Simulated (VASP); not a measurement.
Set up this calculation in VASP 6.6.1, as the native input.

```yaml
Task: single point
Functional: PBE
Potentials_or_basis: VASP PAW PBE potentials, release 64 (Dy, Zn)
Cutoff: 520 eV
k_mesh: 8 × 8 × 8
Occupations: fermi-dirac, width 0.05 eV
Spin: collinear spin, ferromagnetic start
Starting_moments: "[5.0, 0.0] μB"
Further_INCAR_settings: ALGO = Normal; EDIFF = 1e-07; NBANDS = 27
```

The structure of DyZn lies in POSCAR:

```
DyZn
1.0
    3.5450065600      0.0000000000      0.0000000000
    0.0000000000      3.5450065600      0.0000000000
    0.0000000000      0.0000000000      3.5450065600
Dy Zn
1 1
Direct
    0.0000000000      0.0000000000      0.0000000000
    0.5000000000      0.5000000000      0.5000000000
```

The cell comes from a database or a generator and needn't be the stable form of this composition.

One way to write it, as run:

INCAR

```
SYSTEM = DyZn
  ALGO = Normal
  EDIFF = 1E-7
  ENCUT = 520
  GGA = PE
  ISIF = 2
  ISMEAR = -1
  ISPIN = 2
  LASPH = .TRUE.
  LCHARG = .FALSE.
  LMAXMIX = 6
  LORBIT = 11
  LREAL = .FALSE.
  LWAVE = .FALSE.
  MAGMOM = 5 0
  NBANDS = 27
  NELM = 120
  PREC = Accurate
  SIGMA = 0.05
```

KPOINTS

```
k-points
0
G
  8 8 8
  0 0 0
```

Potentials or basis: VASP PAW PBE potentials, release 64 (Dy, Zn).

Command:

```console
$ cat potpaw_PBE.64/Dy/POTCAR potpaw_PBE.64/Zn/POTCAR > POTCAR
$ mpirun -np 1 vasp_std > vasp.out
```

Results of the run:

```
Pressure                                              : 3.1 GPa
Band gap on the k mesh                                : none (metal or under the smearing width)
Net moment                                            : 4.69 μB per cell
Site moments                                          : Dy +4.57; Zn -0.01 μB
Valence electrons inside the program's atomic spheres : Dy 17.77; Zn 10.80
```

Caveat: the magnetic or orbital state may not be the lowest; spin-orbit coupling is left out, which moves the levels of the heavy elements; without U or exact exchange the f levels are misplaced, which can shift volumes.

Run time: 2.4 min on 1 thread of Intel(R) Xeon(R) Platinum 8488C (Sapphire Rapids), with other jobs on the host, peak memory 0.23 GiB.
